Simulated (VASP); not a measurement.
# NbRu (P4/mmm) in VASP: single point with r2SCAN

Aim: the single point of NbRu with r2SCAN.

Everything below comes from runs of VASP 6.6.1. Logs are shortened: lines on timing, memory, paths and dates and some standing lists are left out, and cuts for length are marked.

**1. The cell of the first run**

It takes space group P4/mmm (No. 123, tetragonal). Conventional cell: a = 3.167 Å, b = 3.167 Å, c = 3.033 Å, α = 90.00°, β = 90.00°, γ = 90.00°. Nb (site symmetry 4/mmm) has 8 Ru at 2.70 Å and 6 Nb at 3.03 to 3.17 Å within 3.6 Å. Within 3.6 Å of Ru (site symmetry 4/mmm) lie 8 Nb at 2.70 Å and 6 Ru at 3.03 to 3.17 Å.

**2. Single point, r2SCAN**

POSCAR

```
NbRu
1.0
    3.1670015759      0.0000000000      0.0000000000
    0.0000000000      3.1670015759      0.0000000000
    0.0000000000      0.0000000000      3.0329318426
Nb Ru
1 1
Direct
    0.0000000000      0.0000000000      0.0000000000
    0.5000000000      0.5000000000      0.5000000000
```

INCAR.step1

```
PREC = Accurate
ENCUT = 520
ISMEAR = 0
SIGMA = 0.15
LREAL = F
LASPH = T
NELM = 100
NBANDS = 20
GGA = PE
ALGO = Normal
EDIFF = 1E-4
LWAVE = T
LCHARG = F
```

INCAR.step2

```
PREC = Accurate
ENCUT = 520
EDIFF = 1E-6
ISMEAR = 0
SIGMA = 0.15
LREAL = F
LASPH = T
NELM = 100
ALGO = Normal
ISIF = 2
LWAVE = F
LCHARG = F
METAGGA = R2SCAN
LMIXTAU = T
NBANDS = 20
ISTART = 1
```

KPOINTS

```
regular mesh
0
Gamma
  18 18 16
```

Potentials or basis: VASP PAW PBE potentials, release 64 (Nb_sv, Ru_pv).

The run is started by

```
$ cat potpaw_PBE.64/Nb_sv/POTCAR potpaw_PBE.64/Ru_pv/POTCAR > POTCAR
$ cp INCAR.step1 INCAR
$ mpirun -np 1 vasp_std > vasp.out
$ cp INCAR.step2 INCAR
$ mpirun -np 1 vasp_std > vasp.out
```

OUTCAR:

```text
PREC = Accurate
   ENCUT = 520
   EDIFF = 1E-6
   ISMEAR = 0
   LREAL = F
   LASPH = T
   NELM = 100
   ISIF = 2
   METAGGA = R2SCAN
   ISTART = 1

 ion  position               nearest neighbor table
   1  0.000  0.000  0.000-   2 2.70   2 2.70   2 2.70   2 2.70   2 2.70   2 2.70   2 2.70   2 2.70

   2  0.500  0.500  0.500-   1 2.70   1 2.70   1 2.70   1 2.70   1 2.70   1 2.70   1 2.70   1 2.70

  LATTYP: Found a simple tetragonal cell.
 ALAT       =     3.1670015759
 C/A-ratio  =     0.9576666667

  Lattice vectors:

 A1 = (   3.1670015759,   0.0000000000,   0.0000000000)
 A2 = (   0.0000000000,   3.1670015759,   0.0000000000)
 A3 = (   0.0000000000,   0.0000000000,   3.0329318426)

Analysis of symmetry for initial positions (statically):
=====================================================================
 Subroutine PRICEL returns:
 Original cell was already a primitive cell.

 Routine SETGRP: Setting up the symmetry group for a
 simple tetragonal supercell.

 Subroutine GETGRP returns: Found 16 space group operations
 (whereof 16 operations were pure point group operations)
 out of a pool of 16 trial point group operations.

The static configuration has the point symmetry D_4h.

Analysis of symmetry for dynamics (positions and initial velocities):
=====================================================================
 Subroutine PRICEL returns:
 Original cell was already a primitive cell.

 Routine SETGRP: Setting up the symmetry group for a
 simple tetragonal supercell.

 Subroutine GETGRP returns: Found 16 space group operations
 (whereof 16 operations were pure point group operations)
 out of a pool of 16 trial point group operations.

The dynamic configuration has the point symmetry D_4h.

 Subroutine INISYM returns: Found 16 space group operations
 (whereof 16 operations are pure point group operations),
 and found     1 'primitive' translations

----------------------------------------------------------------------------------------

                                     Primitive cell

  volume of cell :      30.4200

  direct lattice vectors                    reciprocal lattice vectors
     3.167001576  0.000000000  0.000000000     0.315756079  0.000000000  0.000000000
     0.000000000  3.167001576  0.000000000     0.000000000  0.315756079  0.000000000
     0.000000000  0.000000000  3.032931843     0.000000000  0.000000000  0.329713970

  length of vectors
     3.167001576  3.167001576  3.032931843     0.315756079  0.315756079  0.329713970

  position of ions in fractional coordinates (direct lattice)
     0.000000000  0.000000000  0.000000000
     0.500000000  0.500000000  0.500000000

  ion indices of the primitive-cell ions
   primitive index   ion index
                 1           1
                 2           2

----------------------------------------------------------------------------------------

 KPOINTS: regular mesh

Automatic generation of k-mesh.
 Grid dimensions read from file:
 generate k-points for:   18   18   16

 Generating k-lattice:

  Cartesian coordinates                     Fractional coordinates (reciprocal lattice)
     0.017542004  0.000000000  0.000000000     0.055555556  0.000000000  0.000000000
     0.000000000  0.017542004  0.000000000     0.000000000  0.055555556  0.000000000
     0.000000000  0.000000000  0.020607123     0.000000000  0.000000000  0.062500000

  Length of vectors
     0.017542004  0.017542004  0.020607123

  Shift w.r.t. Gamma in fractional coordinates (k-lattice)
     0.000000000  0.000000000  0.000000000

 Subroutine IBZKPT returns following result:
 ===========================================

 Found    495 irreducible k-points:

 Following reciprocal coordinates:
            Coordinates               Weight
  0.000000  0.000000  0.000000      1.000000
  0.055556  0.000000  0.000000      4.000000
  0.111111  0.000000  0.000000      4.000000
  0.166667  0.000000  0.000000      4.000000
  0.222222  0.000000  0.000000      4.000000
  0.277778  0.000000  0.000000      4.000000
[... 16 lines left out ...]
  0.277778  0.111111  0.000000      8.000000
  0.333333  0.111111  0.000000      8.000000
 [... further k-points ...]
   k-points           NKPTS =    495   k-points in BZ     NKDIM =    495   number of bands    NBANDS=     20
   number of dos      NEDOS =    301   number of ions     NIONS =      2
   total plane-waves  NPLWV =  13824
   dimension x,y,z NGX =    24 NGY =   24 NGZ =   24
   dimension x,y,z NGXF=    48 NGYF=   48 NGZF=   48
   ions per type =               1   1
   NGX,Y,Z   is equivalent  to a cutoff of  12.60, 12.60, 13.16 a.u.
   NGXF,Y,Z  is equivalent  to a cutoff of  25.20, 25.20, 26.31 a.u.
 SYSTEM =  unknown system
   PREC   = accura    normal or accurate (medium, high low for compatibility)
   ISTART =      1    job   : 0-new  1-cont  2-samecut
   ICHARG =      0    charge: 1-file 2-atom 10-const
   ISPIN  =      1    spin polarized calculation?
   LNONCOLLINEAR =      F non collinear calculations
   LSORBIT =      F    spin-orbit coupling
   LASPH  =      T    aspherical Exc in radial PAW
   ENCUT  =  520.0 eV  38.22 Ry    6.18 a.u.   5.89  5.89  5.64*2*pi/ulx,y,z
   NELM   =    100;   NELMIN=  2; NELMDL=  0     # of ELM steps
   EDIFF  = 0.1E-05   stopping-criterion for ELM
   LREAL  =      F    real-space projection
   EDIFFG = 0.1E-04   stopping-criterion for IOM
   NSW    =      0    number of steps for IOM
   IBRION =     -1    ionic relax: 0-MD 1-quasi-New 2-CG
   NFREE  =      0    steps in history (QN), initial steepest desc. (CG)
   ISIF   =      2    stress and relaxation
   ISYM   =      2    0-nonsym 1-usesym 2-fastsym
   POTIM  = 0.5000    time-step for ionic-motion
   TEBEG  =    0.0;   TEEND  =   0.0 temperature during run
   PSTRESS=    0.0 pullay stress
   NELECT =      27.0000    total number of electrons
   NUPDOWN=      -1.0000    fix difference up-down
   EMIN   =  10.00;   EMAX   =-10.00  energy-range for DOS
   EFERMI =   0.00;   METHOD = LEGACY
   ISMEAR =     0;   SIGMA  =   0.15  broadening in eV -4-tet -1-fermi 0-gaus
   EFERMI_NEDOS =   21; number of points for ismear=-14 and -15
   IALGO  =     38    algorithm
   IMIX   =      4    mixing-type and parameters
     AMIX     =   0.40;   BMIX     =  1.00
     AMIX_MAG =   1.60;   BMIX_MAG =  1.00
  volume/ion in A,a.u.               =      15.21       102.64
  Fermi-wavevector in a.u.,A,eV,Ry     =   1.573293  2.973093 33.677844  2.475252
  Thomas-Fermi vector in A             =   2.674599
   LORBIT       =      0    0 simple, 1 ext, 2 COOP (PROOUT), +10 PAW based schemes
   METAGGA = R2SCAN    functional components
   LHFCALC =     F    Hartree Fock is set to
   AEXX    =    0.0000 exact exchange contribution
   IVDW    =     0    specifies the selected vdW correction
   LEPSILON=     F    determine dielectric tensor
   LRPA    =     F    only Hartree local field effects (RPA)
 non-spin polarized calculation
 Gauss-broadening in eV      SIGMA  =   0.15
  energy-cutoff  :      520.00
  volume of cell :       30.42
 maximum number of plane-waves:       836
 NGX is ok and might be reduce to    24
   NGX = 11   NGY = 11   NGZ = 11

 number of electron      27.0000000 magnetization

 Free energy of the ion-electron system (eV)
  ---------------------------------------------------
  ext. energy  EPLUGINS =         0.00000000
  ---------------------------------------------------
  free energy    TOTEN  =       -50.68065283 eV

  energy without entropy =      -50.65020656  energy(sigma->0) =      -50.66542970

 E-fermi :  13.2976     XC(G=0): -14.6446

 val. band max:       13.2970266142   @ k =   0.2222   0.0556   0.3125
 cond. band min:      13.3014914602   @ k =   0.4444   0.1111   0.2500
 fundamental gap:      0.0044648460
 Fermi energy:        13.2975970698

 k-point     1 :       0.0000    0.0000    0.0000
  band No.  band energies     occupation
      1     -44.1360      2.00000
      2     -31.3093      2.00000
      3     -31.3093      2.00000
      4     -31.2506      2.00000
      5     -19.2818      2.00000
      6     -19.2818      2.00000
[... 12 lines left out ...]
     19      22.0231      0.00000
     20      22.0231      0.00000

 k-point     2 :       0.0556    0.0000    0.0000
  band No.  band energies     occupation
      1     -44.1352      2.00000
      2     -31.3121      2.00000
      3     -31.3086      2.00000
      4     -31.2500      2.00000
      5     -19.2961      2.00000
      6     -19.2819      2.00000
[... 12 lines left out ...]
     19      21.8186      0.00000
     20      22.3234      0.00000

 k-point     3 :       0.1111    0.0000    0.0000
  band No.  band energies     occupation
      1     -44.1328      2.00000
      2     -31.3204      2.00000
      3     -31.3069      2.00000
      4     -31.2485      2.00000
      5     -19.3373      2.00000
      6     -19.2824      2.00000
[... 12 lines left out ...]
     19      21.2668      0.00000
     20      23.0890      0.00000

 k-point     4 :       0.1667    0.0000    0.0000
  band No.  band energies     occupation
      1     -44.1291      2.00000
      2     -31.3331      2.00000
      3     -31.3041      2.00000
      4     -31.2461      2.00000
      5     -19.3999      2.00000
      6     -19.2832      2.00000
[... 12 lines left out ...]
     19      20.5006      0.00000
     20      21.7995      0.00000

 k-point     5 :       0.2222    0.0000    0.0000
  band No.  band energies     occupation
      1     -44.1246      2.00000
      2     -31.3485      2.00000
      3     -31.3008      2.00000
      4     -31.2432      2.00000
      5     -19.4759      2.00000
      6     -19.2841      2.00000
[... 12 lines left out ...]
     19      19.6598      0.00000
     20      21.7994      0.00000
[... 353 lines left out ...]
      6     -19.3299      2.00000
[... 12 lines left out ...]
     19      21.1933      0.00000
     20      21.7993      0.00000

 k-point    22 :       0.2222    0.1111    0.0000
  band No.  band energies     occupation
      1     -44.1207      2.00000
      2     -31.3501      2.00000
      3     -31.3127      2.00000
      4     -31.2414      2.00000
      5     -19.4728      2.00000
      6     -19.3300      2.00000
[... 12 lines left out ...]
     19      20.3155      0.00000
     20      21.7993      0.00000

 k-point    23 :       0.2778    0.1111    0.0000
  band No.  band energies     occupation
      1     -44.1156      2.00000
      2     -31.3669      2.00000
      3     -31.3107      2.00000
      4     -31.2384      2.00000
      5     -19.5490      2.00000
      6     -19.3292      2.00000
[... 12 lines left out ...]
     19      19.4286      0.00000
     20      21.7993      0.00000

 k-point    24 :       0.3333    0.1111    0.0000
  band No.  band energies     occupation
      1     -44.1108      2.00000
      2     -31.3827      2.00000
      3     -31.3088      2.00000
      4     -31.2356      2.00000
      5     -19.6200      2.00000
      6     -19.3283      2.00000
[... 12 lines left out ...]
     19      18.6606      0.00000
     20      21.7992      0.00000

 [... further k-points ...]
[... 5 lines left out ...]
  --------------------------------------------------------------------------------------
  -------------------------------------------------------------------------------------
  Total        2.0127587      2.0127587      1.6978354      0.0000000      0.0000000      0.0000000
  in kB      106.0090841    106.0090841     89.4225282      0.0000000      0.0000000      0.0000000
  external PRESSURE =     100.4802322 kB  Pullay stress =       0.0000000 kB

 VOLUME and BASIS-vectors are now :
 -----------------------------------------------------------------------------
  energy-cutoff  :      520.00
  volume of cell :       30.42
      direct lattice vectors                 reciprocal lattice vectors
     3.167001576  0.000000000  0.000000000     0.315756079  0.000000000  0.000000000
     0.000000000  3.167001576  0.000000000     0.000000000  0.315756079  0.000000000
     0.000000000  0.000000000  3.032931843     0.000000000  0.000000000  0.329713970

 POSITION                                       TOTAL-FORCE (eV/Angst)
 -----------------------------------------------------------------------------------
      0.00000      0.00000      0.00000         0.000000      0.000000      0.000000
      1.58350      1.58350      1.51647         0.000000      0.000000      0.000000
 -----------------------------------------------------------------------------------
    total drift:                                0.000000      0.000000     -0.000000

  FREE ENERGIE OF THE ION-ELECTRON SYSTEM (eV)
  ---------------------------------------------------
  free  energy   TOTEN  =       -50.6806528299 eV

  energy  without entropy=      -50.6502065648  energy(sigma->0) =      -50.66542970
```

Wall time 3.8 min (1 thread of Intel Xeon 6975P-C (Granite Rapids), shared host); peak memory 0.39 GiB.

Results:

```yaml
Free_energy: -50.6807 eV
Pressure: 10.0 GPa
Band_gap_on_the_k_mesh: zero (an odd number of electrons rules out a gap without spin polarisation)
```

Stress tensor (GPa, compression positive):
```
10.60  0.00  0.00
 0.00 10.60  0.00
 0.00  0.00  8.94
```

Levels at points of the mesh, in eV from the Fermi level:
```tsv
k point	band 11	band 12	band 13	band 14	band 15	band 16
(0.00, 0.00, 0.00)	-2.88	-2.42	-2.42	0.64	1.31	3.79
(0.50, 0.00, 0.00)	-2.73	-2.59	-2.31	-1.43	-0.39	0.14
(0.50, 0.50, 0.00)	-4.08	-0.34	-0.17	0.89	0.89	1.00
(0.00, 0.00, 0.50)	-2.68	-2.68	-2.47	-1.65	-0.51	-0.51
(0.50, 0.00, 0.50)	-4.60	-0.23	0.57	1.23	1.31	1.71
(0.50, 0.50, 0.50)	-3.30	-3.30	-3.01	-0.22	0.06	3.65
```

Caveat: the cell stands under pressure; the PAW data sets were made with another functional, which shifts forces and pressure a little.
